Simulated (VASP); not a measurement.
# What goes wrong when the modes of EuTiO3 are computed with a bad input, part 2 of 3

Aim: see how common mistakes in a phonon run show up, on EuTiO3. The starting structure is a measured crystal structure from the Crystallography Open Database.

VASP 6.6.1.

**2. Reference modes (continued)**

Level of this step: LDA, DFT+U (Eu f 6 eV, Ti d 4 eV), spin-polarised from a ferromagnetic start; plane waves and PAW (Eu, Ti_sv, O) (VASP).

From OUTCAR (step 2):

```text
ion  position               nearest neighbor table
   1  0.000  0.000  0.000-   3 2.75   4 2.75   5 2.75   3 2.75   4 2.75   4 2.75   5 2.75   4 2.75
                             3 2.75   5 2.75   3 2.75   5 2.75
   2  0.500  0.500  0.500-   3 1.94   4 1.94   5 1.94   5 1.94   3 1.94   4 1.94
   3  0.500  0.000  0.500-   2 1.94   2 1.94   1 2.75   1 2.75   1 2.75   1 2.75
   4  0.000  0.500  0.500-   2 1.94   2 1.94   1 2.75   1 2.75   1 2.75   1 2.75
   5  0.500  0.500  0.000-   2 1.94   2 1.94   1 2.75   1 2.75   1 2.75   1 2.75

  LATTYP: Found a simple cubic cell.
 ALAT       =     3.8832902841

 Subroutine GETGRP returns: Found 48 space group operations
 (whereof 48 operations were pure point group operations)

The static configuration has the point symmetry O_h .

 Found     20 irreducible k-points:

   k-points           NKPTS =     20   k-points in BZ     NKDIM =     20   number of bands    NBANDS=     32

   dimension x,y,z NGX =    30 NGY =   30 NGZ =   30
   dimension x,y,z NGXF=    60 NGYF=   60 NGZF=   60

   ENCUT  =  520.0 eV  38.22 Ry    6.18 a.u.   7.22  7.22  7.22*2*pi/ulx,y,z

   NELECT =      47.0000    total number of electrons

 k-points in reciprocal lattice and weights: Automatic mesh
   0.00000000  0.00000000  0.00000000       0.005
   0.16666667  0.00000000  0.00000000       0.028
   0.33333333  0.00000000  0.00000000       0.028
   0.50000000  0.00000000  0.00000000       0.014
   0.16666667  0.16666667  0.00000000       0.056
   0.33333333  0.16666667  0.00000000       0.111
   0.50000000  0.16666667  0.00000000       0.056
   0.33333333  0.33333333  0.00000000       0.056
   0.50000000  0.33333333  0.00000000       0.056
[...]
0.50000000  0.50000000  0.33333333       0.028
   0.50000000  0.50000000  0.50000000       0.005

atom =   1  type =  1  l = 3

 onsite density matrix

spin component  1

  0.9797  0.0000 -0.0029  0.0000 -0.0000 -0.0000 -0.0000
  0.0000  0.9399  0.0000  0.0000  0.0000 -0.0000  0.0000
 -0.0029  0.0000  0.9812 -0.0000 -0.0000  0.0000  0.0000
  0.0000  0.0000 -0.0000  0.9774  0.0000  0.0000 -0.0000
 -0.0000  0.0000 -0.0000  0.0000  0.9812  0.0000  0.0029
 -0.0000 -0.0000  0.0000  0.0000  0.0000  0.9835 -0.0000
 -0.0000  0.0000  0.0000 -0.0000  0.0029 -0.0000  0.9797

spin component  2

  0.0024 -0.0000 -0.0015 -0.0000 -0.0000  0.0000  0.0000
 -0.0000  0.0015 -0.0000 -0.0000 -0.0000  0.0000  0.0000
 -0.0015 -0.0000  0.0032  0.0000  0.0000 -0.0000  0.0000
 -0.0000 -0.0000  0.0000  0.0013  0.0000  0.0000  0.0000
 -0.0000 -0.0000  0.0000  0.0000  0.0032 -0.0000  0.0015
  0.0000  0.0000 -0.0000  0.0000 -0.0000  0.0043  0.0000
  0.0000  0.0000  0.0000  0.0000  0.0015  0.0000  0.0024

 occupancies and eigenvectors

  o =  0.0013  v =  0.0000  0.0000  0.0000  0.0000  0.0000  0.0000  0.0000 -0.0000 -0.0000 -0.0000  0.0001 -0.6124 -0.0000  0.7905      0.0000  0.0000  0.0000  0.0000  0.0000  0.0000  0.0000  0.0000  0.0000  0.0000  0.0000  0.0000  0.0000  0.0000
  o =  0.0013  v =  0.0000  0.0000  0.0000  0.0000  0.0000  0.0000  0.0000  0.0000 -0.0000  0.0000  1.0000  0.0000 -0.0001 -0.0000      0.0000  0.0000  0.0000  0.0000  0.0000  0.0000  0.0000  0.0000  0.0000  0.0000  0.0000  0.0000  0.0000  0.0000
  o =  0.0013  v =  0.0000  0.0000  0.0000  0.0000  0.0000  0.0000  0.0000  0.7906  0.0000  0.6124 -0.0000 -0.0000  0.0000  0.0000      0.0000  0.0000  0.0000  0.0000  0.0000  0.0000  0.0000  0.0000  0.0000  0.0000  0.0000  0.0000  0.0000  0.0000
  o =  0.0015  v =  0.0000  0.0000  0.0000  0.0000  0.0000  0.0000  0.0000 -0.0000  1.0000 -0.0000  0.0000 -0.0000  0.0000  0.0000      0.0000  0.0000  0.0000  0.0000  0.0000  0.0000  0.0000  0.0000  0.0000  0.0000  0.0000  0.0000  0.0000  0.0000
  o =  0.0043  v =  0.0000  0.0000  0.0000  0.0000  0.0000  0.0000  0.0000  0.0000 -0.0000 -0.0000 -0.0000  0.7905 -0.0000  0.6124      0.0000  0.0000  0.0000  0.0000  0.0000  0.0000  0.0000  0.0000  0.0000  0.0000  0.0000  0.0000  0.0000  0.0000
  o =  0.0043  v =  0.0000  0.0000  0.0000  0.0000  0.0000  0.0000  0.0000 -0.0000  0.0000  0.0000  0.0001  0.0000  1.0000  0.0000      0.0000  0.0000  0.0000  0.0000  0.0000  0.0000  0.0000  0.0000  0.0000  0.0000  0.0000  0.0000  0.0000  0.0000
  o =  0.0043  v =  0.0000  0.0000  0.0000  0.0000  0.0000  0.0000  0.0000 -0.6124 -0.0000  0.7906 -0.0000  0.0000 -0.0000  0.0000      0.0000  0.0000  0.0000  0.0000  0.0000  0.0000  0.0000  0.0000  0.0000  0.0000  0.0000  0.0000  0.0000  0.0000
  o =  0.9399  v =  0.0000 -1.0000  0.0000  0.0000  0.0000 -0.0000 -0.0000  0.0000  0.0000  0.0000  0.0000  0.0000  0.0000  0.0000      0.0000  0.0000  0.0000  0.0000  0.0000  0.0000  0.0000  0.0000  0.0000  0.0000  0.0000  0.0000  0.0000  0.0000
  o =  0.9774  v =  0.0000 -0.0000  0.0000  0.0001 -0.6133 -0.0000  0.7899  0.0000  0.0000  0.0000  0.0000  0.0000  0.0000  0.0000      0.0000  0.0000  0.0000  0.0000  0.0000  0.0000  0.0000  0.0000  0.0000  0.0000  0.0000  0.0000  0.0000  0.0000
  o =  0.9774  v =  0.0000 -0.0000 -0.0000 -1.0000 -0.0001  0.0011  0.0001  0.0000  0.0000  0.0000  0.0000  0.0000  0.0000  0.0000      0.0000  0.0000  0.0000  0.0000  0.0000  0.0000  0.0000  0.0000  0.0000  0.0000  0.0000  0.0000  0.0000  0.0000
  o =  0.9774  v = -0.7906  0.0000 -0.6124  0.0000 -0.0000 -0.0000 -0.0000  0.0000  0.0000  0.0000  0.0000  0.0000  0.0000  0.0000      0.0000  0.0000  0.0000  0.0000  0.0000  0.0000  0.0000  0.0000  0.0000  0.0000  0.0000  0.0000  0.0000  0.0000
  o =  0.9835  v =  0.0000  0.0000 -0.0000  0.0000  0.7899  0.0012  0.6133  0.0000  0.0000  0.0000  0.0000  0.0000  0.0000  0.0000      0.0000  0.0000  0.0000  0.0000  0.0000  0.0000  0.0000  0.0000  0.0000  0.0000  0.0000  0.0000  0.0000  0.0000
  o =  0.9835  v =  0.0000  0.0000  0.0000 -0.0011  0.0009 -1.0000  0.0007  0.0000  0.0000  0.0000  0.0000  0.0000  0.0000  0.0000      0.0000  0.0000  0.0000  0.0000  0.0000  0.0000  0.0000  0.0000  0.0000  0.0000  0.0000  0.0000  0.0000  0.0000
  o =  0.9835  v = -0.6124  0.0000  0.7906 -0.0000  0.0000  0.0000  0.0000  0.0000  0.0000  0.0000  0.0000  0.0000  0.0000  0.0000      0.0000  0.0000  0.0000  0.0000  0.0000  0.0000  0.0000  0.0000  0.0000  0.0000  0.0000  0.0000  0.0000  0.0000

atom =   2  type =  2  l = 2

 onsite density matrix

spin component  1

  0.1195  0.0000 -0.0000  0.0000 -0.0000
  0.0000  0.1195  0.0000 -0.0000 -0.0000
 -0.0000  0.0000  0.2599  0.0000  0.0001
  0.0000 -0.0000  0.0000  0.1194  0.0000
 -0.0000 -0.0000  0.0001  0.0000  0.2600

spin component  2

  0.1048  0.0000 -0.0000  0.0000 -0.0000
  0.0000  0.1048  0.0000 -0.0000 -0.0000
 -0.0000  0.0000  0.2579  0.0000  0.0001
  0.0000 -0.0000  0.0000  0.1048  0.0000
 -0.0000 -0.0000  0.0001  0.0000  0.2580

[...]
1.941645  0.000000  1.941645     0.261913   -0.013570   -0.000000
      0.000000  1.941645  1.941645    -0.907209    0.003918   -0.000000
      1.941645  1.941645  0.000000     0.261913    0.003918   -0.000000

   4 f  =    7.752616 THz    48.711123 2PiTHz  258.599435 cm-1    32.062229 meV
             X         Y         Z           dx          dy          dz
      0.000000  0.000000  0.000000    -0.003284   -0.002494   -0.172915
      1.941645  1.941645  1.941645     0.015265    0.011595    0.803826
      1.941645  0.000000  1.941645    -0.007597   -0.000831   -0.400046
      0.000000  1.941645  1.941645    -0.001095   -0.005770   -0.400046
      1.941645  1.941645  0.000000    -0.007597   -0.005770   -0.057641

   5 f  =    7.752616 THz    48.711123 2PiTHz  258.599435 cm-1    32.062229 meV
             X         Y         Z           dx          dy          dz
      0.000000  0.000000  0.000000    -0.135261    0.107796    0.001014
      1.941645  1.941645  1.941645     0.628785   -0.501109   -0.004713
      1.941645  0.000000  1.941645    -0.312932    0.035933    0.002346
      0.000000  1.941645  1.941645    -0.045089    0.249390    0.002346
      1.941645  1.941645  0.000000    -0.312932    0.249390    0.000338

   6 f  =    7.752616 THz    48.711123 2PiTHz  258.599435 cm-1    32.062229 meV
             X         Y         Z           dx          dy          dz
      0.000000  0.000000  0.000000    -0.107751   -0.135242    0.003997
      1.941645  1.941645  1.941645     0.500899    0.628696   -0.018581
      1.941645  0.000000  1.941645    -0.249286   -0.045082    0.009247
      0.000000  1.941645  1.941645    -0.035918   -0.312888    0.009247
      1.941645  1.941645  0.000000    -0.249286   -0.312888    0.001332

   7 f  =    6.442109 THz    40.476963 2PiTHz  214.885619 cm-1    26.642409 meV
             X         Y         Z           dx          dy          dz
      0.000000  0.000000  0.000000    -0.000000    0.000000    0.000000
      1.941645  1.941645  1.941645     0.000000   -0.000000    0.000000
      1.941645  0.000000  1.941645     0.463792   -0.000000   -0.533667
      0.000000  1.941645  1.941645    -0.000000    0.009847    0.533667
      1.941645  1.941645  0.000000    -0.463792   -0.009847    0.000000

   8 f  =    6.442109 THz    40.476963 2PiTHz  214.885619 cm-1    26.642409 meV
             X         Y         Z           dx          dy          dz
      0.000000  0.000000  0.000000     0.000000    0.000000   -0.000000
      1.941645  1.941645  1.941645    -0.000000    0.000000    0.000000
      1.941645  0.000000  1.941645     0.089373    0.000000    0.090506
      0.000000  1.941645  1.941645     0.000000    0.695573   -0.090506
      1.941645  1.941645  0.000000    -0.089373   -0.695573   -0.000000

   9 f  =    6.442109 THz    40.476963 2PiTHz  214.885619 cm-1    26.642409 meV
             X         Y         Z           dx          dy          dz
      0.000000  0.000000  0.000000     0.000000   -0.000000    0.000000
      1.941645  1.941645  1.941645    -0.000000    0.000000   -0.000000
      1.941645  0.000000  1.941645    -0.526222    0.000000   -0.454982
      0.000000  1.941645  1.941645    -0.000000    0.126814    0.454982
      1.941645  1.941645  0.000000     0.526222   -0.126814   -0.000000

  10 f  =    2.778155 THz    17.455663 2PiTHz   92.669276 cm-1    11.489521 meV
             X         Y         Z           dx          dy          dz
      0.000000  0.000000  0.000000     0.043887   -0.563844   -0.177370
      1.941645  1.941645  1.941645    -0.025936    0.333223    0.104823
      1.941645  0.000000  1.941645    -0.033774    0.315337    0.136499
      0.000000  1.941645  1.941645    -0.024544    0.433918    0.136499
      1.941645  1.941645  0.000000    -0.033774    0.433918    0.099197

  11 f  =    2.778155 THz    17.455663 2PiTHz   92.669276 cm-1    11.489521 meV
             X         Y         Z           dx          dy          dz
      0.000000  0.000000  0.000000     0.013769   -0.176835    0.565550
      1.941645  1.941645  1.941645    -0.008137    0.104507   -0.334231
      1.941645  0.000000  1.941645    -0.010596    0.098897   -0.435231
      0.000000  1.941645  1.941645    -0.007700    0.136087   -0.435231
      1.941645  1.941645  0.000000    -0.010596    0.136087   -0.316291

  12 f  =    2.778155 THz    17.455663 2PiTHz   92.669276 cm-1    11.489521 meV
             X         Y         Z           dx          dy          dz
      0.000000  0.000000  0.000000    -0.590924   -0.045996    0.000005
      1.941645  1.941645  1.941645     0.349226    0.027183   -0.000003
      1.941645  0.000000  1.941645     0.454758    0.025724   -0.000004
      0.000000  1.941645  1.941645     0.330482    0.035397   -0.000004
      1.941645  1.941645  0.000000     0.454758    0.035397   -0.000003

  13 f/i=    0.016274 THz     0.102251 2PiTHz    0.542832 cm-1     0.067303 meV
             X         Y         Z           dx          dy          dz
      0.000000  0.000000  0.000000     0.660167   -0.421470   -0.071760
      1.941645  1.941645  1.941645     0.367221   -0.234444   -0.039917
      1.941645  0.000000  1.941645     0.211012   -0.135123   -0.022937
      0.000000  1.941645  1.941645     0.211649   -0.134716   -0.022937
      1.941645  1.941645  0.000000     0.211012   -0.134716   -0.023006

  14 f/i=    0.016274 THz     0.102251 2PiTHz    0.542832 cm-1     0.067303 meV
             X         Y         Z           dx          dy          dz
      0.000000  0.000000  0.000000     0.418176    0.609082    0.269731
      1.941645  1.941645  1.941645     0.232612    0.338805    0.150039
      1.941645  0.000000  1.941645     0.133663    0.195271    0.086215
      0.000000  1.941645  1.941645     0.134067    0.194684    0.086215
      1.941645  1.941645  0.000000     0.133663    0.194684    0.086476

  15 f/i=    0.016274 THz     0.102251 2PiTHz    0.542832 cm-1     0.067303 meV
             X         Y         Z           dx          dy          dz
      0.000000  0.000000  0.000000    -0.088969   -0.264554    0.735325
      1.941645  1.941645  1.941645    -0.049490   -0.147159    0.409028
      1.941645  0.000000  1.941645    -0.028438   -0.084816    0.235035
      0.000000  1.941645  1.941645    -0.028524   -0.084561    0.235035
      1.941645  1.941645  0.000000    -0.028438   -0.084561    0.235745

 ELASTIC MODULI CONTR FROM IONIC RELAXATION (kBar)
 Direction    XX          YY          ZZ          XY          YZ          ZX
 --------------------------------------------------------------------------------
 XX           0.0000      0.0000      0.0000      0.0000      0.0000      0.0000
 YY           0.0000      0.0000      0.0000      0.0000      0.0000      0.0000
 ZZ           0.0000      0.0000      0.0000      0.0000      0.0000      0.0000
 XY           0.0000      0.0000      0.0000      0.0000      0.0000      0.0000
 YZ           0.0000      0.0000      0.0000      0.0000      0.0000      0.0000
 ZX           0.0000      0.0000      0.0000      0.0000      0.0000      0.0000
 --------------------------------------------------------------------------------

 total charge
# of ion       s       p       d       f       tot
--------------------------------------------------
    1        2.012   5.732   0.247   6.832  14.823
    2        2.248   6.357   1.678   0.000  10.283
    3        1.551   3.488   0.000   0.000   5.039
    4        1.551   3.488   0.000   0.000   5.039
    5        1.551   3.488   0.000   0.000   5.039
--------------------------------------------------
tot          8.913  22.552   1.924   6.832  40.221

 magnetization (x)
# of ion       s       p       d       f       tot
--------------------------------------------------
    1       -0.012  -0.094   0.031   6.797   6.723
    2        0.000   0.001   0.047   0.000   0.048
    3       -0.001  -0.017   0.000   0.000  -0.018
    4       -0.001  -0.017   0.000   0.000  -0.018
    5       -0.001  -0.017   0.000   0.000  -0.018
--------------------------------------------------
tot         -0.013  -0.144   0.079   6.797   6.719

[... 6 further parts left out ...]
[key lines of the parts left out:]
E-fermi :   5.8310
```

The last energy, forces, stress and levels in OUTCAR belong to the last displaced cell, not to the cell of POSCAR. The PAW data sets were made with PBE, a small mismatch for LDA.

Reference: the zone-centre modes are T1u (3) 609.3, T1u (2) 258.6, T2u 214.9, T1u (1) 92.7 cm⁻¹.

**3. Modes with a cutoff far too low**

A slip made on purpose: a cutoff far too low. Against step 2 the input has ENCUT = 220 (also changed: NELM).

INCAR reads:

```
SYSTEM = EuTiO3
PREC = Accurate
ENCUT = 220
EDIFF = 1E-08
NELM = 60
ISMEAR = 0
SIGMA = 0.03
LREAL = .FALSE.
ALGO = Normal
GGA = CA
NBANDS = 32
ISPIN = 2
MAGMOM = 7 1 0 0 0
LDAU = .TRUE.
LDAUTYPE = 2
LDAUL = 3 2 -1
LDAUU = 6 4 0
LDAUJ = 0 0 0
LDAUPRINT = 1
LASPH = .TRUE.
LMAXMIX = 6
AMIX = 0.2
BMIX = 1E-04
AMIX_MAG = 0.8
BMIX_MAG = 1E-04
LORBIT = 11
LWAVE = .FALSE.
LCHARG = .FALSE.
KPAR = 4
IBRION = 6
NFREE = 2
POTIM = 0.015
NSW = 1
ISIF = 2
```

POSCAR reads:

```
EuTiO3
1.0
    3.8832902841      0.0000000000      0.0000000000
    0.0000000000      3.8832902841      0.0000000000
    0.0000000000      0.0000000000      3.8832902841
Eu Ti O
1 1 3
Direct
    0.0000000000      0.0000000000      0.0000000000
    0.5000000000      0.5000000000      0.5000000000
    0.5000000000      0.0000000000      0.5000000000
    0.0000000000      0.5000000000      0.5000000000
    0.5000000000      0.5000000000      0.0000000000
```

KPOINTS reads:

```
Automatic mesh
0
Gamma
6 6 6
0 0 0
```

Potentials, in the order of the species: Eu, Ti_sv and O (PBE family, release 64).

Started as:

```sh
$ mpirun -np 4 vasp_std
```

The program printed:

```text
[banner, memory and clock lines left out]
running    4 mpi-ranks, on    1 nodes
[...]
[... a notice as in an earlier step ...]

 LDA part: xc-table for (Slater(with rela. corr.)+CA(PZ))
 , standard interpolation
 POSCAR, INCAR and KPOINTS ok, starting setup
[...]
entering main loop
       N       E                     dE             d eps       ncg     rms          rms(c)
DAV:   1     0.327579614186E+03    0.32758E+03   -0.13252E+04  2880   0.104E+03
DAV:   2    -0.107697954240E+02   -0.33835E+03   -0.29678E+03  2904   0.311E+02
DAV:   3    -0.494564273471E+02   -0.38687E+02   -0.38417E+02  3824   0.108E+02
DAV:   4    -0.510108505837E+02   -0.15544E+01   -0.15529E+01  3560   0.184E+01
[...]
DAV:  24    -0.502508009509E+02   -0.30632E-07   -0.36106E-07  3688   0.346E-03    0.127E-02
DAV:  25    -0.502508009315E+02    0.19352E-07   -0.19586E-07  3680   0.269E-03    0.485E-03
DAV:  26    -0.502508009273E+02    0.42655E-08   -0.45732E-08  2984   0.118E-03
   1 F= -.50250801E+02 E0= -.50250448E+02  d E =-.705923E-03  mag=     6.9915
[... from here on, the cycles between the ionic steps are left out ...]
   2 F= -.50250473E+02 E0= -.50250121E+02  d E =-.704383E-03  mag=     6.9916
   3 F= -.50250473E+02 E0= -.50250121E+02  d E =-.704079E-03  mag=     6.9916
   4 F= -.50248392E+02 E0= -.50248049E+02  d E =-.687271E-03  mag=     6.9925
   5 F= -.50248392E+02 E0= -.50248049E+02  d E =-.687175E-03  mag=     6.9925
   6 F= -.50250130E+02 E0= -.50249779E+02  d E =-.701044E-03  mag=     6.9918
   7 F= -.50250130E+02 E0= -.50249779E+02  d E =-.701141E-03  mag=     6.9918
   8 F= -.50247329E+02 E0= -.50246982E+02  d E =-.695550E-03  mag=     6.9921
   9 F= -.50247329E+02 E0= -.50246982E+02  d E =-.695073E-03  mag=     6.9921
 Finite differences progress:
  Degree of freedom:   4/  4
  Displacement:        2/  2
  Total:               8/  8
```

It took 3 min on 4 MPI ranks of AMD EPYC 7R43, shared host; peak memory 0.73 GiB.

Parts of OUTCAR (step 3):

```text
  Total      -49.8474564    -49.8379082    -49.8474564      0.0000000      0.0000000      0.0000000
  in kB    -1363.8104574  -1363.5492201  -1363.8104574      0.0000000      0.0000000      0.0000000
  external PRESSURE =   -1363.7233783 kB  Pullay stress =       0.0000000 kB

 POSITION                                       TOTAL-FORCE (eV/Angst)
 -----------------------------------------------------------------------------------
      0.00000      0.00000      0.00000         0.000000     -0.002969     -0.000000
      1.94165      1.94165      1.94165        -0.000000     -0.271488     -0.000000
      1.94165     -0.01500      1.94165         0.000000      0.462834      0.000000
      0.00000      1.94165      1.94165        -0.000000     -0.094189     -0.000000
      1.94165      1.94165      0.00000         0.000000     -0.094189     -0.000000
 -----------------------------------------------------------------------------------
    total drift:                                0.000000      0.001297     -0.000029

  FREE ENERGIE OF THE ION-ELECTRON SYSTEM (eV)
  ---------------------------------------------------
  free  energy   TOTEN  =       -50.2473294646 eV

  energy  without entropy=      -50.2466343917  energy(sigma->0) =      -50.24698193

 magnetization (x)
# of ion       s       p       d       f       tot
--------------------------------------------------
    1       -0.011  -0.071   0.030   6.718   6.666
    2        0.001   0.001   0.127   0.000   0.129
    3       -0.000  -0.020   0.000   0.000  -0.021
    4       -0.000  -0.020   0.000   0.000  -0.021
    5       -0.000  -0.020   0.000   0.000  -0.021
--------------------------------------------------
tot         -0.012  -0.131   0.158   6.718   6.732

[... 1 part as in an earlier step ...]

[... 2 further parts left out ...]
[key lines of the parts left out:]
E-fermi :   6.4973
```

The last energy, forces and stress in OUTCAR belong to the last displaced cell, not to that of POSCAR.

With a cutoff far too low the modes are T1u (3) 793.5, T1u (2) 352.2, T2u 295.7, T1u (1) 114.8 cm⁻¹; the largest shift is +184.2 cm⁻¹, in T1u (3), from the reference.

(Part 2 of 3 ends here.)

[Lines on the potential files, build, host, timing and source positions are cut from VASP's logs without a mark.]

[Logs are printed without paths, hosts, clocks, repeated set-up lines and the standing remarks that a program may print on its own settings, such as how far it seeks lower states.]

[Hosts, paths, dates, database ids (printed as entryN), source tags and the programs' standing remarks are cut or masked in the printed files.]
